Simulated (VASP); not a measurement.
# Rb3AlF6 (Fm-3m) in VASP: single point with r2SCAN

Aim: the single point of Rb3AlF6 with r2SCAN.

Everything below comes from runs of VASP 6.6.1. Logs are shortened: lines on timing, memory, paths and dates and some standing lists are left out, and cuts for length are marked.

## Step 1: Starting point

It takes space group Fm-3m (No. 225, cubic). The conventional cell has a = 8.865 Å, b = 8.865 Å, c = 8.865 Å, α = 90.00°, β = 90.00°, γ = 90.00°. Around Rb (site symmetry -43m) lie 12 F at 3.16 Å. Rb (site symmetry m-3m) has 6 F at 2.62 Å as nearest neighbours. Al (site symmetry m-3m) is surrounded by 6 F at 1.81 Å. Around F (site symmetry 4mm) lie 1 Al at 1.81 Å.

The cell comes from a database or a generator and needn't be the stable form of this composition.

## Step 2: Single point, r2SCAN

The input, POSCAR:

```
Rb3AlF6
1.0
    0.0000000000      4.4322545587      4.4322545587
    4.4322545587      0.0000000000      4.4322545587
    4.4322545587      4.4322545587      0.0000000000
Rb Al F
3 1 6
Direct
    0.7500000000      0.7500000000      0.7500000000
    0.2500000000      0.2500000000      0.2500000000
    0.5000000000      0.5000000000      0.5000000000
    0.0000000000      0.0000000000      0.0000000000
    0.7954793454      0.2045206546      0.2045206546
    0.2045206546      0.2045206546      0.7954793454
    0.2045206546      0.7954793454      0.7954793454
    0.2045206546      0.7954793454      0.2045206546
    0.7954793454      0.2045206546      0.7954793454
    0.7954793454      0.7954793454      0.2045206546
```

The input, INCAR.step1:

```
PREC     = Accurate       # precision mode
ENCUT    = 520            # plane-wave cutoff, eV
ISMEAR   = 0              # smearing method
SIGMA    = 0.02           # smearing width, eV
LREAL    = F              # projectors in reciprocal space
LASPH    = T              # aspherical terms in the spheres
NELM     = 100            # most SCF steps
NBANDS   = 47             # bands
GGA      = PE             # functional
ALGO     = Normal         # electronic algorithm
EDIFF    = 1E-4           # SCF threshold, eV
LWAVE    = T              # write WAVECAR
LCHARG   = F              # write CHGCAR
```

The input, INCAR.step2:

```
PREC     = Accurate       # precision mode
ENCUT    = 520            # plane-wave cutoff, eV
EDIFF    = 1E-6           # SCF threshold, eV
ISMEAR   = 0              # smearing method
SIGMA    = 0.02           # smearing width, eV
LREAL    = F              # projectors in reciprocal space
LASPH    = T              # aspherical terms in the spheres
NELM     = 100            # most SCF steps
ALGO     = Normal         # electronic algorithm
ISIF     = 2              # what is computed and relaxed
LWAVE    = F              # write WAVECAR
LCHARG   = F              # write CHGCAR
METAGGA  = R2SCAN         # meta-GGA
LMIXTAU  = T            
NBANDS   = 47             # bands
ISTART   = 1
```

The input, KPOINTS:

```
regular mesh
0
Gamma
  6 6 6
```

Potentials or basis: VASP PAW PBE potentials, release 64 (Rb_sv, Al, F).

Run with:

```bash
$ cat potpaw_PBE.64/Rb_sv/POTCAR potpaw_PBE.64/Al/POTCAR potpaw_PBE.64/F/POTCAR > POTCAR
$ cp INCAR.step1 INCAR
$ mpirun -np 1 vasp_std > vasp.out
$ cp INCAR.step2 INCAR
$ mpirun -np 1 vasp_std > vasp.out
```

OUTCAR:

```text
PREC = Accurate
   ENCUT = 520
   EDIFF = 1E-6
   ISMEAR = 0
   LREAL = F
   LASPH = T
   NELM = 100
   ISIF = 2
   METAGGA = R2SCAN
   ISTART = 1

 ion  position               nearest neighbor table
   1  0.750  0.750  0.750-   7 3.16   9 3.16  10 3.16   5 3.16   8 3.16  10 3.16   5 3.16   6 3.16
                             9 3.16   6 3.16   7 3.16   8 3.16   4 3.84   3 3.84   3 3.84   4 3.84
   2  0.250  0.250  0.250-   5 3.16   9 3.16  10 3.16   7 3.16   8 3.16  10 3.16   6 3.16   7 3.16
                             9 3.16   5 3.16   6 3.16   8 3.16   3 3.84   4 3.84   4 3.84   4 3.84
   3  0.500  0.500  0.500-   5 2.62   6 2.62   7 2.62   8 2.62   9 2.62  10 2.62   2 3.84   2 3.84
                             1 3.84   2 3.84   2 3.84   1 3.84   1 3.84   1 3.84   4 4.43   4 4.43
   4  0.000  0.000  0.000-   5 1.81   6 1.81   7 1.81   8 1.81   9 1.81  10 1.81   1 3.84   1 3.84
                             1 3.84   2 3.84   1 3.84   2 3.84   2 3.84   2 3.84   3 4.43   3 4.43
   5  0.795  0.205  0.205-   4 1.81   3 2.62   2 3.16   1 3.16   1 3.16   2 3.16
   6  0.205  0.205  0.795-   4 1.81   3 2.62   2 3.16   1 3.16   1 3.16   2 3.16
   7  0.205  0.795  0.795-   4 1.81   3 2.62   1 3.16   1 3.16   2 3.16   2 3.16
   8  0.205  0.795  0.205-   4 1.81   3 2.62   2 3.16   1 3.16   1 3.16   2 3.16
   9  0.795  0.205  0.795-   4 1.81   3 2.62   1 3.16   1 3.16   2 3.16   2 3.16
  10  0.795  0.795  0.205-   4 1.81   3 2.62   1 3.16   1 3.16   2 3.16   2 3.16

  LATTYP: Found a face centered cubic cell.
 ALAT       =     8.8645091174

  Lattice vectors:

 A1 = (   0.0000000000,   4.4322545587,   4.4322545587)
 A2 = (   4.4322545587,   0.0000000000,   4.4322545587)
 A3 = (   4.4322545587,   4.4322545587,   0.0000000000)

Analysis of symmetry for initial positions (statically):
=====================================================================
 Subroutine PRICEL returns:
 Original cell was already a primitive cell.

 Routine SETGRP: Setting up the symmetry group for a
 face centered cubic supercell.

 Subroutine GETGRP returns: Found 48 space group operations
 (whereof 48 operations were pure point group operations)
 out of a pool of 48 trial point group operations.

The static configuration has the point symmetry O_h .

Analysis of symmetry for dynamics (positions and initial velocities):
=====================================================================
 Subroutine PRICEL returns:
 Original cell was already a primitive cell.

 Routine SETGRP: Setting up the symmetry group for a
 face centered cubic supercell.

 Subroutine GETGRP returns: Found 48 space group operations
 (whereof 48 operations were pure point group operations)
 out of a pool of 48 trial point group operations.

The dynamic configuration has the point symmetry O_h .

 Subroutine INISYM returns: Found 48 space group operations
 (whereof 48 operations are pure point group operations),
 and found     1 'primitive' translations

----------------------------------------------------------------------------------------

                                     Primitive cell

  volume of cell :     174.1422

  direct lattice vectors                    reciprocal lattice vectors
     0.000000000  4.432254559  4.432254559    -0.112809405  0.112809405  0.112809405
     4.432254559  0.000000000  4.432254559     0.112809405 -0.112809405  0.112809405
     4.432254559  4.432254559  0.000000000     0.112809405  0.112809405 -0.112809405

  length of vectors
     6.268154509  6.268154509  6.268154509     0.195391621  0.195391621  0.195391621

  position of ions in fractional coordinates (direct lattice)
     0.750000000  0.750000000  0.750000000
     0.250000000  0.250000000  0.250000000
     0.500000000  0.500000000  0.500000000
     0.000000000  0.000000000  0.000000000
     0.795479345  0.204520655  0.204520655
     0.204520655  0.204520655  0.795479345
     0.204520655  0.795479345  0.795479345
     0.204520655  0.795479345  0.204520655
     0.795479345  0.204520655  0.795479345
     0.795479345  0.795479345  0.204520655

  ion indices of the primitive-cell ions
   primitive index   ion index
                 1           1
                 2           2
                 3           3
                 4           4
                 5           5
                 6           6
                 7           7
                 8           8
                 9           9
                10          10

----------------------------------------------------------------------------------------

 KPOINTS: regular mesh

Automatic generation of k-mesh.
 Grid dimensions read from file:
 generate k-points for:    6    6    6

 Generating k-lattice:

  Cartesian coordinates                     Fractional coordinates (reciprocal lattice)
    -0.018801568  0.018801568  0.018801568     0.166666667  0.000000000  0.000000000
     0.018801568 -0.018801568  0.018801568     0.000000000  0.166666667  0.000000000
     0.018801568  0.018801568 -0.018801568     0.000000000  0.000000000  0.166666667

  Length of vectors
     0.032565270  0.032565270  0.032565270

  Shift w.r.t. Gamma in fractional coordinates (k-lattice)
     0.000000000  0.000000000  0.000000000

 Subroutine IBZKPT returns following result:
 ===========================================

 Found     16 irreducible k-points:

 Following reciprocal coordinates:
            Coordinates               Weight
  0.000000  0.000000  0.000000      1.000000
  0.166667  0.000000  0.000000      8.000000
  0.333333  0.000000  0.000000      8.000000
  0.500000  0.000000  0.000000      4.000000
  0.166667  0.166667  0.000000      6.000000
  0.333333  0.166667  0.000000     24.000000
[... 8 lines left out ...]
 -0.333333  0.333333  0.166667     24.000000
 -0.333333  0.500000  0.166667     12.000000
   k-points           NKPTS =     16   k-points in BZ     NKDIM =     16   number of bands    NBANDS=     47
   number of dos      NEDOS =    301   number of ions     NIONS =     10
   total plane-waves  NPLWV = 110592
   dimension x,y,z NGX =    48 NGY =   48 NGZ =   48
   dimension x,y,z NGXF=    96 NGYF=   96 NGZF=   96
   ions per type =               3   1   6
   NGX,Y,Z   is equivalent  to a cutoff of  12.73, 12.73, 12.73 a.u.
   NGXF,Y,Z  is equivalent  to a cutoff of  25.46, 25.46, 25.46 a.u.
 SYSTEM =  unknown system
   PREC   = accura    normal or accurate (medium, high low for compatibility)
   ISTART =      1    job   : 0-new  1-cont  2-samecut
   ICHARG =      0    charge: 1-file 2-atom 10-const
   ISPIN  =      1    spin polarized calculation?
   LNONCOLLINEAR =      F non collinear calculations
   LSORBIT =      F    spin-orbit coupling
   LASPH  =      T    aspherical Exc in radial PAW
   ENCUT  =  520.0 eV  38.22 Ry    6.18 a.u.  11.65 11.65 11.65*2*pi/ulx,y,z
   NELM   =    100;   NELMIN=  2; NELMDL=  0     # of ELM steps
   EDIFF  = 0.1E-05   stopping-criterion for ELM
   LREAL  =      F    real-space projection
   EDIFFG = 0.1E-04   stopping-criterion for IOM
   NSW    =      0    number of steps for IOM
   IBRION =     -1    ionic relax: 0-MD 1-quasi-New 2-CG
   NFREE  =      0    steps in history (QN), initial steepest desc. (CG)
   ISIF   =      2    stress and relaxation
   ISYM   =      2    0-nonsym 1-usesym 2-fastsym
   POTIM  = 0.5000    time-step for ionic-motion
   TEBEG  =    0.0;   TEEND  =   0.0 temperature during run
   PSTRESS=    0.0 pullay stress
   NELECT =      72.0000    total number of electrons
   NUPDOWN=      -1.0000    fix difference up-down
   EMIN   =  10.00;   EMAX   =-10.00  energy-range for DOS
   EFERMI =   0.00;   METHOD = LEGACY
   ISMEAR =     0;   SIGMA  =   0.02  broadening in eV -4-tet -1-fermi 0-gaus
   EFERMI_NEDOS =   21; number of points for ismear=-14 and -15
   IALGO  =     38    algorithm
   IMIX   =      4    mixing-type and parameters
     AMIX     =   0.40;   BMIX     =  1.00
     AMIX_MAG =   1.60;   BMIX_MAG =  1.00
  volume/ion in A,a.u.               =      17.41       117.52
  Fermi-wavevector in a.u.,A,eV,Ry     =   1.219601  2.304711 20.237655  1.487426
  Thomas-Fermi vector in A             =   2.354847
   LORBIT       =      0    0 simple, 1 ext, 2 COOP (PROOUT), +10 PAW based schemes
   METAGGA = R2SCAN    functional components
   LHFCALC =     F    Hartree Fock is set to
   AEXX    =    0.0000 exact exchange contribution
   IVDW    =     0    specifies the selected vdW correction
   LEPSILON=     F    determine dielectric tensor
   LRPA    =     F    only Hartree local field effects (RPA)
 non-spin polarized calculation
 Gauss-broadening in eV      SIGMA  =   0.02
  energy-cutoff  :      520.00
  volume of cell :      174.14
 maximum number of plane-waves:      4720
 NGX is ok and might be reduce to    48
   NGX = 23   NGY = 23   NGZ = 23

 number of electron      71.9999986 magnetization

 Free energy of the ion-electron system (eV)
  ---------------------------------------------------
  ext. energy  EPLUGINS =         0.00000000
  ---------------------------------------------------
  free energy    TOTEN  =      -101.17264263 eV

  energy without entropy =     -101.17264263  energy(sigma->0) =     -101.17264263

 E-fermi :  -2.3001     XC(G=0):  -9.2038

 val. band max:       -2.4926245029   @ k =   0.0000   0.0000   0.0000
 cond. band min:       4.7312880305   @ k =   0.0000   0.0000   0.0000
 fundamental gap:      7.2239125334
 Fermi energy:        -2.3001322365

 k-point     1 :       0.0000    0.0000    0.0000
  band No.  band energies     occupation
      1     -26.3755      2.00000
      2     -26.3214      2.00000
      3     -25.5278      2.00000
      4     -23.9015      2.00000
      5     -23.3976      2.00000
      6     -23.3976      2.00000
[... 39 lines left out ...]
     46      10.6392      0.00000
     47      10.8281      0.00000

 k-point     2 :       0.1667    0.0000    0.0000
  band No.  band energies     occupation
      1     -26.3693      2.00000
      2     -26.3231      2.00000
      3     -25.5262      2.00000
      4     -23.9339      2.00000
      5     -23.3949      2.00000
      6     -23.3949      2.00000
[... 39 lines left out ...]
     46      10.2140      0.00000
     47      10.4947      0.00000

 k-point     3 :       0.3333    0.0000    0.0000
  band No.  band energies     occupation
      1     -26.3547      2.00000
      2     -26.3288      2.00000
      3     -25.5226      2.00000
      4     -23.9918      2.00000
      5     -23.3890      2.00000
      6     -23.3890      2.00000
[... 639 lines left out ...]
     46       9.3125      0.00000
     47       9.6994      0.00000

 k-point    16 :      -0.3333    0.5000    0.1667
  band No.  band energies     occupation
      1     -26.3400      2.00000
      2     -26.3331      2.00000
      3     -25.5207      2.00000
      4     -24.0156      2.00000
      5     -23.3992      2.00000
      6     -23.3941      2.00000
[... 39 lines left out ...]
     46       9.4739      0.00000
     47      10.0465      0.00000

------------------------ aborting loop because EDIFF is reached ----------------------------------------

  FORCE on cell =-STRESS in cart. coord.  units (eV):
  Direction    XX          YY          ZZ          XY          YZ          ZX
  --------------------------------------------------------------------------------------
  -------------------------------------------------------------------------------------
  Total       -0.0726432     -0.0726432     -0.0726432      0.0000000      0.0000000      0.0000000
  in kB       -0.6683466     -0.6683466     -0.6683466      0.0000000      0.0000000      0.0000000
  external PRESSURE =      -0.6683466 kB  Pullay stress =       0.0000000 kB

 VOLUME and BASIS-vectors are now :
 -----------------------------------------------------------------------------
  energy-cutoff  :      520.00
  volume of cell :      174.14
      direct lattice vectors                 reciprocal lattice vectors
     0.000000000  4.432254559  4.432254559    -0.112809405  0.112809405  0.112809405
     4.432254559  0.000000000  4.432254559     0.112809405 -0.112809405  0.112809405
     4.432254559  4.432254559  0.000000000     0.112809405  0.112809405 -0.112809405

 POSITION                                       TOTAL-FORCE (eV/Angst)
 -----------------------------------------------------------------------------------
      6.64838      6.64838      6.64838         0.000000     -0.000000      0.000000
      2.21613      2.21613      2.21613         0.000000     -0.000000      0.000000
      4.43225      4.43225      4.43225         0.000000     -0.000000      0.000000
      0.00000      0.00000      0.00000         0.000000     -0.000000      0.000000
      1.81298      4.43225      4.43225         0.006939     -0.000000      0.000000
      4.43225      4.43225      1.81298         0.000000     -0.000000      0.006939
      7.05153      4.43225      4.43225        -0.006939     -0.000000      0.000000
      4.43225      1.81298      4.43225         0.000000      0.006939      0.000000
      4.43225      7.05153      4.43225         0.000000     -0.006939      0.000000
      4.43225      4.43225      7.05153         0.000000     -0.000000     -0.006939
 -----------------------------------------------------------------------------------
    total drift:                               -0.000000     -0.000000      0.000000

  FREE ENERGIE OF THE ION-ELECTRON SYSTEM (eV)
  ---------------------------------------------------
  free  energy   TOTEN  =      -101.1726426290 eV

  energy  without entropy=     -101.1726426290  energy(sigma->0) =     -101.17264263
```

It took 5.8 min on 1 thread of Intel Xeon Platinum 8488C (Sapphire Rapids), shared host; peak memory 0.41 GiB.

Results:

| Item | Value |
| --- | --- |
| Free energy | -101.1726 eV |
| Pressure | -0.1 GPa |
| Largest force | 0.007 eV/Å |
| Band gap on the k mesh | 7.22 eV, direct |

Forces in eV/Å, atoms in the order of the input:
```
Rb   0.000  0.000  0.000
Rb   0.000  0.000  0.000
Rb   0.000  0.000  0.000
Al   0.000  0.000  0.000
F    0.007  0.000  0.000
F    0.000  0.000  0.007
F   -0.007  0.000  0.000
F    0.000  0.007  0.000
F    0.000 -0.007  0.000
F    0.000  0.000 -0.007
```

Caveat: the PAW data sets were made with another functional, which shifts forces and pressure a little.
